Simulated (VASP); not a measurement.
# ZrOs (Pm-3m) in VASP: notebook

Aim: see how the results for ZrOs move with the level of theory and the settings. Levels: LDA, PBEsol. Tasks: relaxation of cell and atoms, single point.

All numbers are computed with VASP 6.6.1; they aren't measurements. Logs are shortened: lines on timing, memory, paths and dates and some standing lists are left out, and cuts for length are marked.

### Step 1. The cell of the first run

The structure is cubic, space group Pm-3m (No. 221). The conventional cell has a = 3.263 Å, b = 3.263 Å, c = 3.263 Å, α = 90.00°, β = 90.00°, γ = 90.00°. Zr (site symmetry m-3m) has 8 Os at 2.83 Å and 6 Zr at 3.26 Å within 3.7 Å. Os (site symmetry m-3m) has 8 Zr at 2.83 Å and 6 Os at 3.26 Å within 3.7 Å.

### Step 2. Relaxation of cell and atoms, LDA

The input, INCAR:

```
SYSTEM = ZrOs
PREC = Accurate
ENCUT = 600
EDIFF = 1E-7
ISMEAR = 1
SIGMA = 0.05
LREAL = .FALSE.
LASPH = .TRUE.
NELM = 120
ALGO = Normal
ISIF = 3
LWAVE = .FALSE.
LCHARG = .FALSE.
IBRION = 2
NSW = 80
EDIFFG = -0.005
GGA_COMPAT = .FALSE.
NELMIN = 4
```

The input, KPOINTS:

```
regular mesh
0
G
  8 8 8
  0 0 0
```

The input, POSCAR:

```
ZrOs
1.0
    3.2630000000      0.0000000000      0.0000000000
    0.0000000000      3.2630000000      0.0000000000
    0.0000000000      0.0000000000      3.2630000000
Zr Os
1 1
Direct
    0.5000000000      0.5000000000      0.5000000000
    0.0000000000      0.0000000000      0.0000000000
```

Potentials or basis: VASP PAW LDA potentials, release 64 (Zr_sv, Os).

The run is started by

```bash
cat potpaw_LDA.64/Zr_sv/POTCAR potpaw_LDA.64/Os/POTCAR > POTCAR
mpirun -np 1 vasp_std > vasp.out
```

OUTCAR:

```text
SYSTEM = ZrOs
   PREC = Accurate
   ENCUT = 600
   EDIFF = 1E-7
   ISMEAR = 1
   LREAL = .FALSE.
   LASPH = .TRUE.
   NELM = 120
   ISIF = 3
   IBRION = 2
   NSW = 80
   EDIFFG = -0.005
   NELMIN = 4

 ion  position               nearest neighbor table
   1  0.500  0.500  0.500-   2 2.83   2 2.83   2 2.83   2 2.83   2 2.83   2 2.83   2 2.83   2 2.83

   2  0.000  0.000  0.000-   1 2.83   1 2.83   1 2.83   1 2.83   1 2.83   1 2.83   1 2.83   1 2.83

  LATTYP: Found a simple cubic cell.
 ALAT       =     3.2630000000

  Lattice vectors:

 A1 = (   3.2630000000,   0.0000000000,   0.0000000000)
 A2 = (   0.0000000000,   3.2630000000,   0.0000000000)
 A3 = (   0.0000000000,   0.0000000000,   3.2630000000)

Analysis of symmetry for initial positions (statically):
=====================================================================
 Subroutine PRICEL returns:
 Original cell was already a primitive cell.

 Routine SETGRP: Setting up the symmetry group for a
 simple cubic supercell.

 Subroutine GETGRP returns: Found 48 space group operations
 (whereof 48 operations were pure point group operations)
 out of a pool of 48 trial point group operations.

The static configuration has the point symmetry O_h .

Analysis of symmetry for dynamics (positions and initial velocities):
=====================================================================
 Subroutine PRICEL returns:
 Original cell was already a primitive cell.

 Routine SETGRP: Setting up the symmetry group for a
 simple cubic supercell.

 Subroutine GETGRP returns: Found 48 space group operations
 (whereof 48 operations were pure point group operations)
 out of a pool of 48 trial point group operations.

The dynamic configuration has the point symmetry O_h .

 Subroutine INISYM returns: Found 48 space group operations
 (whereof 48 operations are pure point group operations),
 and found     1 'primitive' translations

----------------------------------------------------------------------------------------

                                     Primitive cell

  volume of cell :      34.7417

  direct lattice vectors                    reciprocal lattice vectors
     3.263000000  0.000000000  0.000000000     0.306466442  0.000000000  0.000000000
     0.000000000  3.263000000  0.000000000     0.000000000  0.306466442  0.000000000
     0.000000000  0.000000000  3.263000000     0.000000000  0.000000000  0.306466442

  length of vectors
     3.263000000  3.263000000  3.263000000     0.306466442  0.306466442  0.306466442

  position of ions in fractional coordinates (direct lattice)
     0.500000000  0.500000000  0.500000000
     0.000000000  0.000000000  0.000000000

  ion indices of the primitive-cell ions
   primitive index   ion index
                 1           1
                 2           2

----------------------------------------------------------------------------------------

 KPOINTS: regular mesh

Automatic generation of k-mesh.
 Grid dimensions read from file:
 generate k-points for:    8    8    8

 Generating k-lattice:

  Cartesian coordinates                     Fractional coordinates (reciprocal lattice)
     0.038308305  0.000000000  0.000000000     0.125000000  0.000000000  0.000000000
     0.000000000  0.038308305  0.000000000     0.000000000  0.125000000  0.000000000
     0.000000000  0.000000000  0.038308305     0.000000000  0.000000000  0.125000000

  Length of vectors
     0.038308305  0.038308305  0.038308305

  Shift w.r.t. Gamma in fractional coordinates (k-lattice)
     0.000000000  0.000000000  0.000000000

 Subroutine IBZKPT returns following result:
 ===========================================

 Found     35 irreducible k-points:

 Following reciprocal coordinates:
            Coordinates               Weight
  0.000000  0.000000  0.000000      1.000000
  0.125000  0.000000  0.000000      6.000000
  0.250000  0.000000  0.000000      6.000000
  0.375000  0.000000  0.000000      6.000000
  0.500000  0.000000  0.000000      3.000000
  0.125000  0.125000  0.000000     12.000000
[... 16 lines left out ...]
  0.375000  0.375000  0.125000     24.000000
  0.500000  0.375000  0.125000     24.000000
 [... further k-points ...]
   k-points           NKPTS =     35   k-points in BZ     NKDIM =     35   number of bands    NBANDS=     14
   number of dos      NEDOS =    301   number of ions     NIONS =      2
   total plane-waves  NPLWV =  21952
   dimension x,y,z NGX =    28 NGY =   28 NGZ =   28
   dimension x,y,z NGXF=    56 NGYF=   56 NGZF=   56
   ions per type =               1   1
   NGX,Y,Z   is equivalent  to a cutoff of  14.27, 14.27, 14.27 a.u.
   NGXF,Y,Z  is equivalent  to a cutoff of  28.53, 28.53, 28.53 a.u.
 SYSTEM =  ZrOs
   PREC   = accura    normal or accurate (medium, high low for compatibility)
   ISTART =      0    job   : 0-new  1-cont  2-samecut
   ICHARG =      2    charge: 1-file 2-atom 10-const
   ISPIN  =      1    spin polarized calculation?
   LNONCOLLINEAR =      F non collinear calculations
   LSORBIT =      F    spin-orbit coupling
   LASPH  =      T    aspherical Exc in radial PAW
   ENCUT  =  600.0 eV  44.10 Ry    6.64 a.u.   6.52  6.52  6.52*2*pi/ulx,y,z
   NELM   =    120;   NELMIN=  4; NELMDL= -5     # of ELM steps
   EDIFF  = 0.1E-06   stopping-criterion for ELM
   LREAL  =      F    real-space projection
   EDIFFG = -.5E-02   stopping-criterion for IOM
   NSW    =     80    number of steps for IOM
   IBRION =      2    ionic relax: 0-MD 1-quasi-New 2-CG
   NFREE  =      1    steps in history (QN), initial steepest desc. (CG)
   ISIF   =      3    stress and relaxation
   ISYM   =      2    0-nonsym 1-usesym 2-fastsym
   POTIM  = 0.5000    time-step for ionic-motion
   TEBEG  =    0.0;   TEEND  =   0.0 temperature during run
   PSTRESS=    0.0 pullay stress
   NELECT =      20.0000    total number of electrons
   NUPDOWN=      -1.0000    fix difference up-down
   EMIN   =  10.00;   EMAX   =-10.00  energy-range for DOS
   EFERMI =   0.00;   METHOD = LEGACY
   ISMEAR =     1;   SIGMA  =   0.05  broadening in eV -4-tet -1-fermi 0-gaus
   EFERMI_NEDOS =   21; number of points for ismear=-14 and -15
   IALGO  =     38    algorithm
   IMIX   =      4    mixing-type and parameters
     AMIX     =   0.40;   BMIX     =  1.00
     AMIX_MAG =   1.60;   BMIX_MAG =  1.00
  volume/ion in A,a.u.               =      17.37       117.22
  Fermi-wavevector in a.u.,A,eV,Ry     =   1.361866  2.573554 25.234445  1.854679
  Thomas-Fermi vector in A             =   2.488405
   LORBIT       =      0    0 simple, 1 ext, 2 COOP (PROOUT), +10 PAW based schemes
   GGA     = CA    functional components
   LHFCALC =     F    Hartree Fock is set to
   AEXX    =    0.0000 exact exchange contribution
   IVDW    =     0    specifies the selected vdW correction
   LEPSILON=     F    determine dielectric tensor
   LRPA    =     F    only Hartree local field effects (RPA)
 conjugate gradient relaxation of ions
 non-spin polarized calculation
 Methfessel and Paxton  Order N= 1 SIGMA  =   0.05
  energy-cutoff  :      600.00
  volume of cell :       34.74
 maximum number of plane-waves:      1189
 NGX is ok and might be reduce to    28
   NGX = 13   NGY = 13   NGZ = 13

--------------------------------------- Ionic step        1  -------------------------------------------

 number of electron      20.0000000 magnetization

 Free energy of the ion-electron system (eV)
  ---------------------------------------------------
  ext. energy  EPLUGINS =         0.00000000
  ---------------------------------------------------
  free energy    TOTEN  =       -23.03749458 eV

  energy without entropy =      -23.03666233  energy(sigma->0) =      -23.03721716

 E-fermi :   9.7762     XC(G=0): -12.8306

 val. band max:        9.7479347453   @ k =   0.5000   0.3750   0.1250
 cond. band min:       9.7778625800   @ k =   0.3750   0.1250   0.0000
 fundamental gap:      0.0299278347
 Fermi energy:         9.7761746995

 k-point     1 :       0.0000    0.0000    0.0000
  band No.  band energies     occupation
      1     -38.7825      2.00000
      2     -16.7907      2.00000
      3     -16.7907      2.00000
      4     -16.7907      2.00000
      5       1.7599      2.00000
      6       4.4843      2.00000
      7       4.4843      2.00000
      8       8.0724      2.00000
      9       8.0724      2.00000
     10       8.0724      2.00000
     11      11.7779      0.00000
     12      11.7779      0.00000
     13      14.8725      0.00000
     14      14.8725      0.00000

 k-point     2 :       0.1250    0.0000    0.0000
  band No.  band energies     occupation
      1     -38.7756      2.00000
      2     -16.8714      2.00000
      3     -16.7878      2.00000
      4     -16.7878      2.00000
      5       2.1000      2.00000
      6       4.6419      2.00000
      7       4.7528      2.00000
      8       8.0361      2.00000
      9       8.0361      2.00000
     10       8.1772      2.00000
     11      11.3541      0.00000
     12      11.9194      0.00000
     13      13.7355      0.00000
     14      13.7355      0.00000
[... 459 lines left out ...]
 VOLUME and BASIS-vectors are now :
 -----------------------------------------------------------------------------
  energy-cutoff  :      600.00
  volume of cell :       33.57
      direct lattice vectors                 reciprocal lattice vectors
     3.226007862  0.000000000  0.000000000     0.309980646  0.000000000 -0.000000000
    -0.000000000  3.226007862  0.000000000     0.000000000  0.309980646  0.000000000
     0.000000000  0.000000000  3.226007862    -0.000000000 -0.000000000  0.309980646

 POSITION                                       TOTAL-FORCE (eV/Angst)
 -----------------------------------------------------------------------------------
      1.61300      1.61300      1.61300        -0.000000      0.000000      0.000000
      0.00000      0.00000      0.00000         0.000000      0.000000      0.000000
 -----------------------------------------------------------------------------------
    total drift:                                0.000000      0.000000      0.000000

  FREE ENERGIE OF THE ION-ELECTRON SYSTEM (eV)
  ---------------------------------------------------
  free  energy   TOTEN  =       -23.0662892277 eV

  energy  without entropy=      -23.0660408977  energy(sigma->0) =      -23.06620645

--------------------------------------- Ionic step        4  -------------------------------------------

 number of electron      20.0000000 magnetization

 Free energy of the ion-electron system (eV)
  ---------------------------------------------------
  ext. energy  EPLUGINS =         0.00000000
  ---------------------------------------------------
  free energy    TOTEN  =       -23.06633086 eV

  energy without entropy =      -23.06609051  energy(sigma->0) =      -23.06625074

 E-fermi :  10.2760     XC(G=0): -13.0138

 val. band max:       10.2120531906   @ k =   0.3750   0.1250   0.0000
 cond. band min:      10.2852274885   @ k =   0.5000   0.3750   0.1250
 fundamental gap:      0.0731742978
 Fermi energy:        10.2759617010

 k-point     1 :       0.0000    0.0000    0.0000
  band No.  band energies     occupation
      1     -38.2113      2.00000
      2     -16.2149      2.00000
      3     -16.2149      2.00000
      4     -16.2149      2.00000
      5       2.0841      2.00000
      6       4.6956      2.00000
      7       4.6956      2.00000
      8       8.4755      2.00000
      9       8.4755      2.00000
     10       8.4755      2.00000
     11      12.3335      0.00000
     12      12.3335      0.00000
     13      15.5868      0.00000
     14      15.5868      0.00000

 k-point     2 :       0.1250    0.0000    0.0000
  band No.  band energies     occupation
      1     -38.2032      2.00000
      2     -16.3071      2.00000
      3     -16.2119      2.00000
      4     -16.2119      2.00000
      5       2.4397      2.00000
      6       4.8591      2.00000
      7       4.9836      2.00000
      8       8.4384      2.00000
      9       8.4384      2.00000
     10       8.5851      2.00000
     11      11.8785      0.00000
     12      12.4872      0.00000
     13      14.3807      0.00000
     14      14.3807      0.00000
[... 387 lines left out ...]
 VOLUME and BASIS-vectors are now :
 -----------------------------------------------------------------------------
  energy-cutoff  :      600.00
  volume of cell :       33.53
      direct lattice vectors                 reciprocal lattice vectors
     3.224733154  0.000000000  0.000000000     0.310103178  0.000000000 -0.000000000
    -0.000000000  3.224733154  0.000000000     0.000000000  0.310103178  0.000000000
     0.000000000  0.000000000  3.224733154    -0.000000000 -0.000000000  0.310103178

 POSITION                                       TOTAL-FORCE (eV/Angst)
 -----------------------------------------------------------------------------------
      1.61237      1.61237      1.61237        -0.000000      0.000000      0.000000
      0.00000      0.00000      0.00000         0.000000      0.000000      0.000000
 -----------------------------------------------------------------------------------
    total drift:                                0.000000      0.000000      0.000000

  FREE ENERGIE OF THE ION-ELECTRON SYSTEM (eV)
  ---------------------------------------------------
  free  energy   TOTEN  =       -23.0663308590 eV

  energy  without entropy=      -23.0660905094  energy(sigma->0) =      -23.06625074

 reached required accuracy - stopping structural energy minimisation
```

It took 68 s on 1 thread of Intel Xeon 8481C, shared host; peak memory 0.17 GiB.

What came out:

```
Free energy                           : -23.0663 eV
Relaxed volume                        : 16.77 Å³/atom
Relaxed cell                          : a = 3.225 Å, b = 3.225 Å, c = 3.225 Å, α = 90.00°, β = 90.00°, γ = 90.00°
Space group after relaxing (to 0.1 Å) : Pm-3m (No. 221)
Energy gained by relaxing             : 14.4 meV/atom
Ionic steps                           : 4
Pressure after relaxing               : 0.0 GPa
Band gap on the k mesh                : zero (bands 10 and 11 overlap by 1.39 eV)
```

The path:
| step | energy change (eV) | largest force (eV/Å) | pressure (GPa) | volume (Å³) |
| --- | --- | --- | --- | --- |
| 1 | 0.0000 | 0.0000 | -7.27 | 34.74 |
| 2 | 0.1416 | 0.0000 | 22.68 | 30.93 |
| 3 | -0.0288 | 0.0000 | -0.31 | 33.57 |
| 4 | -0.0288 | 0.0000 | -0.02 | 33.53 |

Final structure:
```
CELL_PARAMETERS angstrom
3.22473 0.00000 0.00000
0.00000 3.22473 0.00000
0.00000 0.00000 3.22473
ATOMIC_POSITIONS crystal
Zr 0.50000 0.50000 0.50000
Os 0.00000 0.00000 0.00000
```

Caveat: spin-orbit coupling is left out, which moves the levels of the heavy elements.

### Step 3. Single point, PBEsol

This run uses another cell than the first one, of 17.12 Å³/atom.

The input, INCAR:

```
SYSTEM = ZrOs
PREC = Accurate
ENCUT = 600
EDIFF = 1E-6
ISMEAR = 1
SIGMA = 0.05
LREAL = .False.
LASPH = .True.
NELM = 120
ALGO = Normal
ISIF = 2
LWAVE = .False.
LCHARG = .False.
GGA = PS
NBANDS = 17
GGA_COMPAT = .False.
```

The input, KPOINTS:

```
regular mesh
0
Gamma
  8 8 8
  0 0 0
```

The input, POSCAR:

```
ZrOs
1.0
    3.2469644950      0.0000000000      0.0000000000
    0.0000000000      3.2469644950      0.0000000000
    0.0000000000      0.0000000000      3.2469644950
Zr Os
1 1
Direct
    0.5000000000      0.5000000000      0.5000000000
    0.0000000000      0.0000000000      0.0000000000
```

Potentials or basis: VASP PAW PBE potentials, release 64 (Zr_sv, Os).

The run is started by

```bash
cat potpaw_PBE.64/Zr_sv/POTCAR potpaw_PBE.64/Os/POTCAR > POTCAR
mpirun -np 1 vasp_std > vasp.out
```

Run time: 19 s. Hardware: 1 thread of Intel Xeon (Emerald Rapids), shared host; peak memory 0.17 GiB.

The run converged. Its results:

* Free energy: -22.4065 eV
* Pressure: 0.2 GPa
* Band gap on the k mesh: zero (bands 10 and 11 overlap by 1.34 eV)

Levels at points of the mesh, in eV from the Fermi level:
| k point | band 6 | band 7 | band 8 | band 9 | band 10 | band 11 | band 12 | band 13 | band 14 | band 15 |
| --- | --- | --- | --- | --- | --- | --- | --- | --- | --- | --- |
| (0.00, 0.00, 0.00) | -5.40 | -5.40 | -1.71 | -1.71 | -1.71 | 2.08 | 2.08 | 5.24 | 5.24 | 5.24 |
| (0.50, 0.00, 0.00) | -3.69 | -3.64 | -1.79 | -1.79 | -1.24 | -0.80 | 0.91 | 0.91 | 0.95 | 3.38 |
| (0.50, 0.50, 0.00) | -5.14 | -3.47 | -3.47 | 0.40 | 0.50 | 1.18 | 1.18 | 2.77 | 5.11 | 5.64 |
| (0.50, 0.50, 0.50) | -3.00 | -3.00 | -2.27 | -2.27 | -2.27 | 0.50 | 0.50 | 3.87 | 5.30 | 5.30 |

Caveat: the PAW data sets were made with another functional, which shifts forces and pressure a little; spin-orbit coupling is left out, which moves the levels of the heavy elements.

The gap in the log of VASP goes by the Fermi energy; the results here count the filled bands.